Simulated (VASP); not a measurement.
# Mg2Ge (Fm-3m) in VASP: further runs

Runs on Mg2Ge. Level: PBE. Tasks: single point.

Everything below comes from runs of VASP 6.6.1. Logs are shortened: lines on timing, memory, paths and dates and some standing lists are left out, and cuts for length are marked.

## 1. The cell of the first run

Symmetry: Fm-3m, No. 225, cubic system. Conventional cell: a = 6.486 Å, b = 6.486 Å, c = 6.486 Å, α = 90.00°, β = 90.00°, γ = 90.00°. Within 3.7 Å of Mg (site symmetry -43m) lie 4 Ge at 2.81 Å and 6 Mg at 3.24 Å. Within 3.7 Å of Ge (site symmetry m-3m) lie 8 Mg at 2.81 Å.

## 2. Single point, PBE (22.73 Å³/atom)

The input, INCAR:

```
SYSTEM = Mg2Ge
PREC = Accurate
ENCUT = 600
EDIFF = 1E-6
ISMEAR = 0
SIGMA = 0.01
LREAL = .FALSE.
LASPH = .TRUE.
NELM = 120
ALGO = Normal
ISIF = 2
LWAVE = .FALSE.
LCHARG = .TRUE.
GGA = PE
LELF = .TRUE.
LVHAR = .TRUE.
NBANDS = 16
GGA_COMPAT = .FALSE.
```

The input, KPOINTS:

```
Automatic mesh
0
G
  12 12 12
  0 0 0
```

The input, POSCAR:

```
Mg2Ge
1.0
    0.0000000000      3.2427530443      3.2427530443
    3.2427530443      0.0000000000      3.2427530443
    3.2427530443      3.2427530443      0.0000000000
Mg Ge
2 1
Direct
    0.2500000000      0.2500000000      0.2500000000
    0.7500000000      0.7500000000      0.7500000000
    0.0000000000      0.0000000000      0.0000000000
```

Potentials or basis: VASP PAW PBE potentials, release 64 (Mg, Ge_d).

Command:

```
$ cat potpaw_PBE.64/Mg/POTCAR potpaw_PBE.64/Ge_d/POTCAR > POTCAR
$ mpirun -np 1 vasp_std > vasp.out
```

OUTCAR:

```text
SYSTEM = Mg2Ge
   PREC = Accurate
   ENCUT = 600
   EDIFF = 1E-6
   ISMEAR = 0
   LREAL = .FALSE.
   LASPH = .TRUE.
   NELM = 120
   ISIF = 2
   GGA = PE

 ion  position               nearest neighbor table
   1  0.250  0.250  0.250-   3 2.81   3 2.81   3 2.81   3 2.81   2 3.24   2 3.24   2 3.24   2 3.24
                             2 3.24   2 3.24
   2  0.750  0.750  0.750-   3 2.81   3 2.81   3 2.81   3 2.81   1 3.24   1 3.24   1 3.24   1 3.24
                             1 3.24   1 3.24
   3  0.000  0.000  0.000-   2 2.81   2 2.81   2 2.81   1 2.81   1 2.81   1 2.81   2 2.81   1 2.81

  LATTYP: Found a face centered cubic cell.
 ALAT       =     6.4855060886

  Lattice vectors:

 A1 = (   0.0000000000,   3.2427530443,   3.2427530443)
 A2 = (   3.2427530443,   0.0000000000,   3.2427530443)
 A3 = (   3.2427530443,   3.2427530443,   0.0000000000)

Analysis of symmetry for initial positions (statically):
=====================================================================
 Subroutine PRICEL returns:
 Original cell was already a primitive cell.

 Routine SETGRP: Setting up the symmetry group for a
 face centered cubic supercell.

 Subroutine GETGRP returns: Found 48 space group operations
 (whereof 48 operations were pure point group operations)
 out of a pool of 48 trial point group operations.

The static configuration has the point symmetry O_h .

Analysis of symmetry for dynamics (positions and initial velocities):
=====================================================================
 Subroutine PRICEL returns:
 Original cell was already a primitive cell.

 Routine SETGRP: Setting up the symmetry group for a
 face centered cubic supercell.

 Subroutine GETGRP returns: Found 48 space group operations
 (whereof 48 operations were pure point group operations)
 out of a pool of 48 trial point group operations.

The dynamic configuration has the point symmetry O_h .

 Subroutine INISYM returns: Found 48 space group operations
 (whereof 48 operations are pure point group operations),
 and found     1 'primitive' translations

----------------------------------------------------------------------------------------

                                     Primitive cell

  volume of cell :      68.1980

  direct lattice vectors                    reciprocal lattice vectors
     0.000000000  3.242753044  3.242753044    -0.154189972  0.154189972  0.154189972
     3.242753044  0.000000000  3.242753044     0.154189972 -0.154189972  0.154189972
     3.242753044  3.242753044  0.000000000     0.154189972  0.154189972 -0.154189972

  length of vectors
     4.585945335  4.585945335  4.585945335     0.267064865  0.267064865  0.267064865

  position of ions in fractional coordinates (direct lattice)
     0.250000000  0.250000000  0.250000000
     0.750000000  0.750000000  0.750000000
     0.000000000  0.000000000  0.000000000

  ion indices of the primitive-cell ions
   primitive index   ion index
                 1           1
                 2           2
                 3           3

----------------------------------------------------------------------------------------

 KPOINTS: Automatic mesh

Automatic generation of k-mesh.
 Grid dimensions read from file:
 generate k-points for:   12   12   12

 Generating k-lattice:

  Cartesian coordinates                     Fractional coordinates (reciprocal lattice)
    -0.012849164  0.012849164  0.012849164     0.083333333  0.000000000  0.000000000
     0.012849164 -0.012849164  0.012849164     0.000000000  0.083333333  0.000000000
     0.012849164  0.012849164 -0.012849164     0.000000000  0.000000000  0.083333333

  Length of vectors
     0.022255405  0.022255405  0.022255405

  Shift w.r.t. Gamma in fractional coordinates (k-lattice)
     0.000000000  0.000000000  0.000000000

 Subroutine IBZKPT returns following result:
 ===========================================

 Found     72 irreducible k-points:

 Following reciprocal coordinates:
            Coordinates               Weight
  0.000000  0.000000  0.000000      1.000000
  0.083333  0.000000  0.000000      8.000000
  0.166667  0.000000  0.000000      8.000000
  0.250000  0.000000  0.000000      8.000000
  0.333333  0.000000  0.000000      8.000000
  0.416667  0.000000  0.000000      8.000000
[... 16 lines left out ...]
  0.500000  0.166667  0.000000     24.000000
 -0.416667  0.166667  0.000000     24.000000
 [... further k-points ...]
   k-points           NKPTS =     72   k-points in BZ     NKDIM =     72   number of bands    NBANDS=     16
   number of dos      NEDOS =    301   number of ions     NIONS =      3
   total plane-waves  NPLWV =  64000
   dimension x,y,z NGX =    40 NGY =   40 NGZ =   40
   dimension x,y,z NGXF=    80 NGYF=   80 NGZF=   80
   ions per type =               2   1
   NGX,Y,Z   is equivalent  to a cutoff of  14.50, 14.50, 14.50 a.u.
   NGXF,Y,Z  is equivalent  to a cutoff of  29.00, 29.00, 29.00 a.u.
 SYSTEM =  Mg2Ge
   PREC   = accura    normal or accurate (medium, high low for compatibility)
   ISTART =      0    job   : 0-new  1-cont  2-samecut
   ICHARG =      2    charge: 1-file 2-atom 10-const
   ISPIN  =      1    spin polarized calculation?
   LNONCOLLINEAR =      F non collinear calculations
   LSORBIT =      F    spin-orbit coupling
   LASPH  =      T    aspherical Exc in radial PAW
   ENCUT  =  600.0 eV  44.10 Ry    6.64 a.u.   9.16  9.16  9.16*2*pi/ulx,y,z
   NELM   =    120;   NELMIN=  2; NELMDL= -5     # of ELM steps
   EDIFF  = 0.1E-05   stopping-criterion for ELM
   LREAL  =      F    real-space projection
   EDIFFG = 0.1E-04   stopping-criterion for IOM
   NSW    =      0    number of steps for IOM
   IBRION =     -1    ionic relax: 0-MD 1-quasi-New 2-CG
   NFREE  =      0    steps in history (QN), initial steepest desc. (CG)
   ISIF   =      2    stress and relaxation
   ISYM   =      2    0-nonsym 1-usesym 2-fastsym
   POTIM  = 0.5000    time-step for ionic-motion
   TEBEG  =    0.0;   TEEND  =   0.0 temperature during run
   PSTRESS=    0.0 pullay stress
   NELECT =      18.0000    total number of electrons
   NUPDOWN=      -1.0000    fix difference up-down
   EMIN   =  10.00;   EMAX   =-10.00  energy-range for DOS
   EFERMI =   0.00;   METHOD = LEGACY
   ISMEAR =     0;   SIGMA  =   0.01  broadening in eV -4-tet -1-fermi 0-gaus
   EFERMI_NEDOS =   21; number of points for ismear=-14 and -15
   IALGO  =     38    algorithm
   IMIX   =      4    mixing-type and parameters
     AMIX     =   0.40;   BMIX     =  1.00
     AMIX_MAG =   1.60;   BMIX_MAG =  1.00
  volume/ion in A,a.u.               =      22.73       153.41
  Fermi-wavevector in a.u.,A,eV,Ry     =   1.050127  1.984452 15.004050  1.102767
  Thomas-Fermi vector in A             =   2.185117
   LORBIT       =      0    0 simple, 1 ext, 2 COOP (PROOUT), +10 PAW based schemes
   GGA     = PE    functional components
   LHFCALC =     F    Hartree Fock is set to
   AEXX    =    0.0000 exact exchange contribution
   IVDW    =     0    specifies the selected vdW correction
   LEPSILON=     F    determine dielectric tensor
   LRPA    =     F    only Hartree local field effects (RPA)
 non-spin polarized calculation
 Gauss-broadening in eV      SIGMA  =   0.01
  energy-cutoff  :      600.00
  volume of cell :       68.20
 maximum number of plane-waves:      2301
 NGX is ok and might be reduce to    40
   NGX = 19   NGY = 19   NGZ = 19

 number of electron      18.0000006 magnetization

 Free energy of the ion-electron system (eV)
  ---------------------------------------------------
  ext. energy  EPLUGINS =         0.00000000
  ---------------------------------------------------
  free energy    TOTEN  =        -8.35254402 eV

  energy without entropy =       -8.35254402  energy(sigma->0) =       -8.35254402

 E-fermi :   3.2865     XC(G=0):  -8.9094

 val. band max:        3.2432783417   @ k =   0.0000   0.0000   0.0000
 cond. band min:       3.4324480778   @ k =   0.5000   0.5000   0.0000
 fundamental gap:      0.1891697361
 Fermi energy:         3.2864751320

 k-point     1 :       0.0000    0.0000    0.0000
  band No.  band energies     occupation
      1     -20.4761      2.00000
      2     -20.4761      2.00000
      3     -20.4761      2.00000
      4     -20.4601      2.00000
      5     -20.4601      2.00000
      6      -6.3030      2.00000
[... 8 lines left out ...]
     15       9.2603      0.00000
     16       9.2603      0.00000

 k-point     2 :       0.0833    0.0000    0.0000
  band No.  band energies     occupation
      1     -20.4761      2.00000
      2     -20.4760      2.00000
      3     -20.4760      2.00000
      4     -20.4601      2.00000
      5     -20.4601      2.00000
      6      -6.2481      2.00000
[... 8 lines left out ...]
     15       8.7493      0.00000
     16       9.2836      0.00000

 k-point     3 :       0.1667    0.0000    0.0000
  band No.  band energies     occupation
      1     -20.4760      2.00000
      2     -20.4759      2.00000
      3     -20.4759      2.00000
      4     -20.4601      2.00000
      5     -20.4601      2.00000
      6      -6.0881      2.00000
[... 8 lines left out ...]
     15       8.2835      0.00000
     16       9.3016      0.00000

 k-point     4 :       0.2500    0.0000    0.0000
  band No.  band energies     occupation
      1     -20.4760      2.00000
      2     -20.4756      2.00000
      3     -20.4756      2.00000
      4     -20.4600      2.00000
      5     -20.4600      2.00000
      6      -5.8394      2.00000
[... 8 lines left out ...]
     15       8.4099      0.00000
     16       8.9064      0.00000
[... 324 lines left out ...]
 k-point    22 :       0.4167    0.1667    0.0000
  band No.  band energies     occupation
      1     -20.4761      2.00000
      2     -20.4752      2.00000
      3     -20.4750      2.00000
      4     -20.4602      2.00000
      5     -20.4597      2.00000
      6      -5.2874      2.00000
[... 8 lines left out ...]
     15      10.8437      0.00000
     16      10.9058      0.00000

 k-point    23 :       0.5000    0.1667    0.0000
  band No.  band energies     occupation
      1     -20.4759      2.00000
      2     -20.4752      2.00000
      3     -20.4749      2.00000
      4     -20.4601      2.00000
      5     -20.4598      2.00000
      6      -5.0721      2.00000
[... 8 lines left out ...]
     15      10.9940      0.00000
     16      11.2609      0.00000

 k-point    24 :      -0.4167    0.1667    0.0000
  band No.  band energies     occupation
      1     -20.4757      2.00000
      2     -20.4753      2.00000
      3     -20.4750      2.00000
      4     -20.4600      2.00000
      5     -20.4599      2.00000
      6      -5.0386      2.00000
[... 8 lines left out ...]
     15       9.7722      0.00000
     16      10.4461      0.00000

 [... further k-points ...]
[... 5 lines left out ...]
  --------------------------------------------------------------------------------------
  -------------------------------------------------------------------------------------
  Total       -0.6428185     -0.6428185     -0.6428185      0.0000000      0.0000000     -0.0000000
  in kB      -15.1017508    -15.1017508    -15.1017508      0.0000000      0.0000000     -0.0000000
  external PRESSURE =     -15.1017508 kB  Pullay stress =       0.0000000 kB

 VOLUME and BASIS-vectors are now :
 -----------------------------------------------------------------------------
  energy-cutoff  :      600.00
  volume of cell :       68.20
      direct lattice vectors                 reciprocal lattice vectors
     0.000000000  3.242753044  3.242753044    -0.154189972  0.154189972  0.154189972
     3.242753044  0.000000000  3.242753044     0.154189972 -0.154189972  0.154189972
     3.242753044  3.242753044  0.000000000     0.154189972  0.154189972 -0.154189972

 POSITION                                       TOTAL-FORCE (eV/Angst)
 -----------------------------------------------------------------------------------
      1.62138      1.62138      1.62138        -0.000000     -0.000000     -0.000000
      4.86413      4.86413      4.86413         0.000000      0.000000      0.000000
      0.00000      0.00000      0.00000         0.000000      0.000000     -0.000000
 -----------------------------------------------------------------------------------
    total drift:                               -0.000000      0.000000     -0.000000

  FREE ENERGIE OF THE ION-ELECTRON SYSTEM (eV)
  ---------------------------------------------------
  free  energy   TOTEN  =        -8.3525440244 eV

  energy  without entropy=       -8.3525440244  energy(sigma->0) =       -8.35254402
```

It took 2 min on 1 thread of AMD EPYC 7R13 (Zen 3), shared host; peak memory 0.26 GiB.

What came out:

* Free energy: -8.3525 eV
* Pressure: -1.5 GPa
* Band gap on the k mesh: 0.19 eV (least direct gap 0.78 eV)

A k mesh can miss the band edges.

## 3. Single point, PBE (23.17 Å³/atom)

This run uses another cell than the first one, of 23.17 Å³/atom.

The input, INCAR:

```
SYSTEM = Mg2Ge
ALGO = Normal ; EDIFF = 1E-6
ENCUT = 600 ; GGA = PE
GGA_COMPAT = .False. ; ISIF = 2
ISMEAR = 0 ; LASPH = .True.
LCHARG = .True. ; LELF = .True.
LREAL = .False. ; LVHAR = .True.
LWAVE = .False. ; NBANDS = 16
NELM = 120 ; PREC = Accurate
SIGMA = 0.01
```

The input, KPOINTS:

```
k-points
0
Gamma
  12 12 12
  0 0 0
```

The input, POSCAR:

```
Mg2Ge
1.0
    0.0000000000      3.2636073348      3.2636073348
    3.2636073348      0.0000000000      3.2636073348
    3.2636073348      3.2636073348      0.0000000000
Mg Ge
2 1
Direct
    0.2500000000      0.2500000000      0.2500000000
    0.7500000000      0.7500000000      0.7500000000
    0.0000000000      0.0000000000      0.0000000000
```

Potentials or basis: VASP PAW PBE potentials, release 64 (Mg, Ge_d).

Command:

```
$ cat potpaw_PBE.64/Mg/POTCAR potpaw_PBE.64/Ge_d/POTCAR > POTCAR
$ mpirun -np 1 vasp_std > vasp.out
```

Wall time 2 min (1 thread of AMD EPYC 7R13 (Zen 3), shared host); peak memory 0.27 GiB.

The run converged. Its results:

| Quantity | Value |
| --- | --- |
| Free energy | -8.3368 eV |
| Pressure | -2.3 GPa |
| Band gap on the k mesh | 0.20 eV (least direct gap 0.68 eV) |

Levels at points of the mesh, in eV from the valence-band top:
| k point | band 6 | band 7 | band 8 | band 9 | band 10 | band 11 | band 12 | band 13 |
| --- | --- | --- | --- | --- | --- | --- | --- | --- |
| (0.00, 0.00, 0.00) | -9.47 | 0.00 | 0.00 | 0.00 | 0.68 | 2.69 | 2.69 | 2.69 |
| (0.50, 0.00, 0.00) | -8.35 | -4.64 | -0.71 | -0.71 | 0.73 | 2.69 | 2.69 | 4.68 |
| (0.50, 0.50, 0.00) | -7.94 | -4.36 | -1.92 | -1.92 | 0.20 | 0.41 | 7.52 | 7.52 |

A k mesh can miss the band edges.
